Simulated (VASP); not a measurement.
# SrAg4Sb2 (mp) (R-3m) in VASP: single point with PBEsol

Aim: the single point of SrAg4Sb2 (mp) with PBEsol.

Program: VASP 6.6.1. These are calculated values, not measurements. Logs are shortened: lines on timing, memory, paths and dates and some standing lists are left out, and cuts for length are marked.

## (1) The structure

Symmetry: R-3m, No. 166, trigonal system. Conventional cell: a = 4.740 Å, b = 4.740 Å, c = 25.029 Å, α = 90.00°, β = 90.00°, γ = 120.00°. Around Sr (site symmetry -3m) lie 6 Sb at 3.37 Å and 8 Ag at 3.55 to 3.74 Å. Ag (site symmetry 3m) is surrounded by 4 Sb at 2.82 to 3.16 Å and 6 Ag at 2.92 to 3.00 Å. Around Ag (site symmetry 3m) lie 3 Sb at 2.80 Å and 3 Ag at 2.92 Å. Around Sb (site symmetry 3m) lie 7 Ag at 2.80 to 3.16 Å.

## (2) Single point, PBEsol

File INCAR:

```
ALGO     = Fast           # electronic algorithm
EDIFF    = 1E-7           # SCF threshold, eV
ENCUT    = 520            # plane-wave cutoff, eV
GGA      = PS             # functional
ISIF     = 2              # what is computed and relaxed
ISMEAR   = 0              # smearing method
LASPH    = T              # aspherical terms in the spheres
LCHARG   = F              # write CHGCAR
LREAL    = F              # projectors in reciprocal space
LWAVE    = F              # write WAVECAR
NBANDS   = 41             # bands
NELM     = 100            # most SCF steps
PREC     = Accurate       # precision mode
SIGMA    = 0.1            # smearing width, eV
```

File KPOINTS:

```
k-points
0
Gamma
  6 6 6
```

File POSCAR:

```
SrAg4Sb2
1.0
    2.3702000000      1.3684356080      8.3430000000
   -2.3702000000      1.3684356080      8.3430000000
    0.0000000000     -2.7368712161      8.3430000000
Sr Ag Sb
1 4 2
Direct
    0.0000000000      0.0000000000      0.0000000000
    0.1419300000      0.1419300000      0.1419300000
    0.8580700000      0.8580700000      0.8580700000
    0.4350200000      0.4350200000      0.4350200000
    0.5649800000      0.5649800000      0.5649800000
    0.2545710000      0.2545710000      0.2545710000
    0.7454290000      0.7454290000      0.7454290000
```

Potentials or basis: VASP PAW PBE potentials, release 64 (Sr_sv, Ag, Sb).

The run is started by

```console
$ cat potpaw_PBE.64/Sr_sv/POTCAR potpaw_PBE.64/Ag/POTCAR potpaw_PBE.64/Sb/POTCAR > POTCAR
$ mpirun -np 1 vasp_std > vasp.out
```

OUTCAR:

```text
EDIFF = 1E-7
   ENCUT = 520
   GGA = PS
   ISIF = 2
   ISMEAR = 0
   LASPH = T
   LREAL = F
   NELM = 100
   PREC = Accurate

 ion  position               nearest neighbor table
   1  0.000  0.000  0.000-   7 3.37   7 3.37   6 3.37   6 3.37   7 3.37   6 3.37   3 3.55   2 3.55
                             4 3.74   5 3.74   4 3.74   5 3.74   4 3.74   5 3.74
   2  0.142  0.142  0.142-   6 2.82   4 2.92   4 2.92   4 2.92   3 3.00   3 3.00   3 3.00   7 3.16
                             7 3.16   7 3.16   5 3.54   5 3.54   5 3.54   1 3.55
   3  0.858  0.858  0.858-   7 2.82   5 2.92   5 2.92   5 2.92   2 3.00   2 3.00   2 3.00   6 3.16
                             6 3.16   6 3.16   4 3.54   4 3.54   4 3.54   1 3.55
   4  0.435  0.435  0.435-   7 2.80   7 2.80   7 2.80   2 2.92   2 2.92   2 2.92   5 3.25   3 3.54
                             3 3.54   3 3.54   1 3.74   1 3.74   1 3.74
   5  0.565  0.565  0.565-   6 2.80   6 2.80   6 2.80   3 2.92   3 2.92   3 2.92   4 3.25   2 3.54
                             2 3.54   2 3.54   1 3.74   1 3.74   1 3.74
   6  0.255  0.255  0.255-   5 2.80   5 2.80   5 2.80   2 2.82   3 3.16   3 3.16   3 3.16   1 3.37
                             1 3.37   1 3.37
   7  0.745  0.745  0.745-   4 2.80   4 2.80   4 2.80   3 2.82   2 3.16   2 3.16   2 3.16   1 3.37
                             1 3.37   1 3.37

  LATTYP: Found a trigonal (rhomboedric) cell.
 ALAT       =     8.7804392289
 COS(alpha) =     0.8542637802

  Lattice vectors:

 A1 = (   2.3702000000,   1.3684356080,   8.3430000000)
 A2 = (  -2.3702000000,   1.3684356080,   8.3430000000)
 A3 = (   0.0000000000,  -2.7368712161,   8.3430000000)

Analysis of symmetry for initial positions (statically):
=====================================================================
 Subroutine PRICEL returns:
 Original cell was already a primitive cell.

 Routine SETGRP: Setting up the symmetry group for a
 trigonal (rhombohedral) supercell.

 Subroutine GETGRP returns: Found 12 space group operations
 (whereof 12 operations were pure point group operations)
 out of a pool of 12 trial point group operations.

The static configuration has the point symmetry D_3d.

Analysis of symmetry for dynamics (positions and initial velocities):
=====================================================================
 Subroutine PRICEL returns:
 Original cell was already a primitive cell.

 Routine SETGRP: Setting up the symmetry group for a
 trigonal (rhombohedral) supercell.

 Subroutine GETGRP returns: Found 12 space group operations
 (whereof 12 operations were pure point group operations)
 out of a pool of 12 trial point group operations.
[... 119 lines left out ...]
   POTIM  = 0.5000    time-step for ionic-motion
   TEBEG  =    0.0;   TEEND  =   0.0 temperature during run
   PSTRESS=    0.0 pullay stress
   NELECT =      64.0000    total number of electrons
   NUPDOWN=      -1.0000    fix difference up-down
   EMIN   =  10.00;   EMAX   =-10.00  energy-range for DOS
   EFERMI =   0.00;   METHOD = LEGACY
   ISMEAR =     0;   SIGMA  =   0.10  broadening in eV -4-tet -1-fermi 0-gaus
   EFERMI_NEDOS =   21; number of points for ismear=-14 and -15
   IALGO  =     68    algorithm
   IMIX   =      4    mixing-type and parameters
     AMIX     =   0.40;   BMIX     =  1.00
     AMIX_MAG =   1.60;   BMIX_MAG =  1.00
  volume/ion in A,a.u.               =      23.19       156.52
  Fermi-wavevector in a.u.,A,eV,Ry     =   1.200348  2.268329 19.603757  1.440836
  Thomas-Fermi vector in A             =   2.336186
   LORBIT       =      0    0 simple, 1 ext, 2 COOP (PROOUT), +10 PAW based schemes
   GGA     = PS    functional components
   LHFCALC =     F    Hartree Fock is set to
   AEXX    =    0.0000 exact exchange contribution
   IVDW    =     0    specifies the selected vdW correction
   LEPSILON=     F    determine dielectric tensor
   LRPA    =     F    only Hartree local field effects (RPA)
 non-spin polarized calculation
 RMM-DIIS sequential band-by-band and
 Gauss-broadening in eV      SIGMA  =   0.10
  energy-cutoff  :      520.00
  volume of cell :      162.36
 maximum number of plane-waves:      4393
 NGX is ok and might be reduce to    70
   NGX = 33   NGY = 33   NGZ = 33

 number of electron      64.0000004 magnetization

 Free energy of the ion-electron system (eV)
  ---------------------------------------------------
  ext. energy  EPLUGINS =         0.00000000
  ---------------------------------------------------
  free energy    TOTEN  =       -26.35215749 eV

  energy without entropy =      -26.34269245  energy(sigma->0) =      -26.34742497

 E-fermi :   6.9015     XC(G=0): -10.6846

 val. band max:        6.8947063830   @ k =  -0.3333  -0.3333   0.1667
 cond. band min:       6.9400073930   @ k =  -0.3333   0.3333   0.3333
 fundamental gap:      0.0453010099
 Fermi energy:         6.9014658889

 k-point     1 :       0.0000    0.0000    0.0000
  band No.  band energies     occupation
      1     -28.7601      2.00000
      2     -10.8664      2.00000
      3     -10.7949      2.00000
      4     -10.7949      2.00000
      5      -3.7996      2.00000
      6      -3.1028      2.00000
[... 1045 lines left out ...]
     40      11.7712      0.00000
     41      12.1613      0.00000

 [... further k-points ...]

------------------------ aborting loop because EDIFF is reached ----------------------------------------

  FORCE on cell =-STRESS in cart. coord.  units (eV):
  Direction    XX          YY          ZZ          XY          YZ          ZX
  --------------------------------------------------------------------------------------
  -------------------------------------------------------------------------------------
  Total       -2.3663302     -2.3663302     -1.5618001      0.0000000      0.0000000      0.0000000
  in kB      -23.3508705    -23.3508705    -15.4117936      0.0000000      0.0000000      0.0000000
  external PRESSURE =     -20.7045115 kB  Pullay stress =       0.0000000 kB

 VOLUME and BASIS-vectors are now :
 -----------------------------------------------------------------------------
  energy-cutoff  :      520.00
  volume of cell :      162.36
      direct lattice vectors                 reciprocal lattice vectors
     2.370200000  1.368435608  8.343000000     0.210952662  0.121793576  0.039953654
    -2.370200000  1.368435608  8.343000000    -0.210952662  0.121793576  0.039953654
     0.000000000 -2.736871216  8.343000000     0.000000000 -0.243587153  0.039953654

 POSITION                                       TOTAL-FORCE (eV/Angst)
 -----------------------------------------------------------------------------------
      0.00000      0.00000      0.00000         0.000000      0.000000     -0.000000
      0.00000     -0.00000      3.55237         0.000000     -0.000000      0.042163
      0.00000     -0.00000     21.47663         0.000000      0.000000     -0.042163
      0.00000     -0.00000     10.88812         0.000000     -0.000000      0.061504
      0.00000     -0.00000     14.14088         0.000000      0.000000     -0.061504
      0.00000     -0.00000      6.37166         0.000000      0.000000     -0.026372
      0.00000     -0.00000     18.65734         0.000000     -0.000000      0.026372
 -----------------------------------------------------------------------------------
    total drift:                                0.000000      0.000000     -0.000000

  FREE ENERGIE OF THE ION-ELECTRON SYSTEM (eV)
  ---------------------------------------------------
  free  energy   TOTEN  =       -26.3521574918 eV

  energy  without entropy=      -26.3426924469  energy(sigma->0) =      -26.34742497
```

OSZICAR:

```text
N       E                     dE             d eps       ncg     rms          rms(c)
DAV:   1     0.400837471308E+03    0.40084E+03   -0.29463E+04  2624   0.145E+03
DAV:   2    -0.103890596695E+02   -0.41123E+03   -0.39272E+03  2875   0.311E+02
DAV:   3    -0.278315022455E+02   -0.17442E+02   -0.17141E+02  3241   0.624E+01
[... 11 lines left out ...]
RMM:  15    -0.263521554553E+02   -0.26329E-05   -0.25464E-05  4700   0.148E-02    0.283E-03
RMM:  16    -0.263521566659E+02   -0.12106E-05   -0.10262E-05  4267   0.868E-03    0.108E-03
RMM:  17    -0.263521571807E+02   -0.51485E-06   -0.38885E-06  3686   0.546E-03    0.947E-04
RMM:  18    -0.263521574089E+02   -0.22817E-06   -0.16439E-06  3282   0.392E-03    0.554E-04
RMM:  19    -0.263521574918E+02   -0.82930E-07   -0.51162E-07  2782   0.292E-03
   1 F= -.26352157E+02 E0= -.26347425E+02  d E =-.946504E-02
```

Wall time 25 min (1 thread of Intel Xeon Platinum 8488C (Sapphire Rapids), shared host); peak memory 0.81 GiB.

What came out:

```yaml
Free_energy: -26.3522 eV
Pressure: -2.1 GPa
Largest_force: 0.062 eV/Å
Band_gap_on_the_k_mesh: none (metal or under the smearing width)
```

Forces in eV/Å, atoms in the order of the input:
```
Sr   0.000  0.000  0.000
Ag   0.000  0.000  0.042
Ag   0.000  0.000 -0.042
Ag   0.000  0.000  0.062
Ag   0.000  0.000 -0.062
Sb   0.000  0.000 -0.026
Sb   0.000  0.000  0.026
```

Caveat: the PAW data sets were made with another functional, which shifts forces and pressure a little.
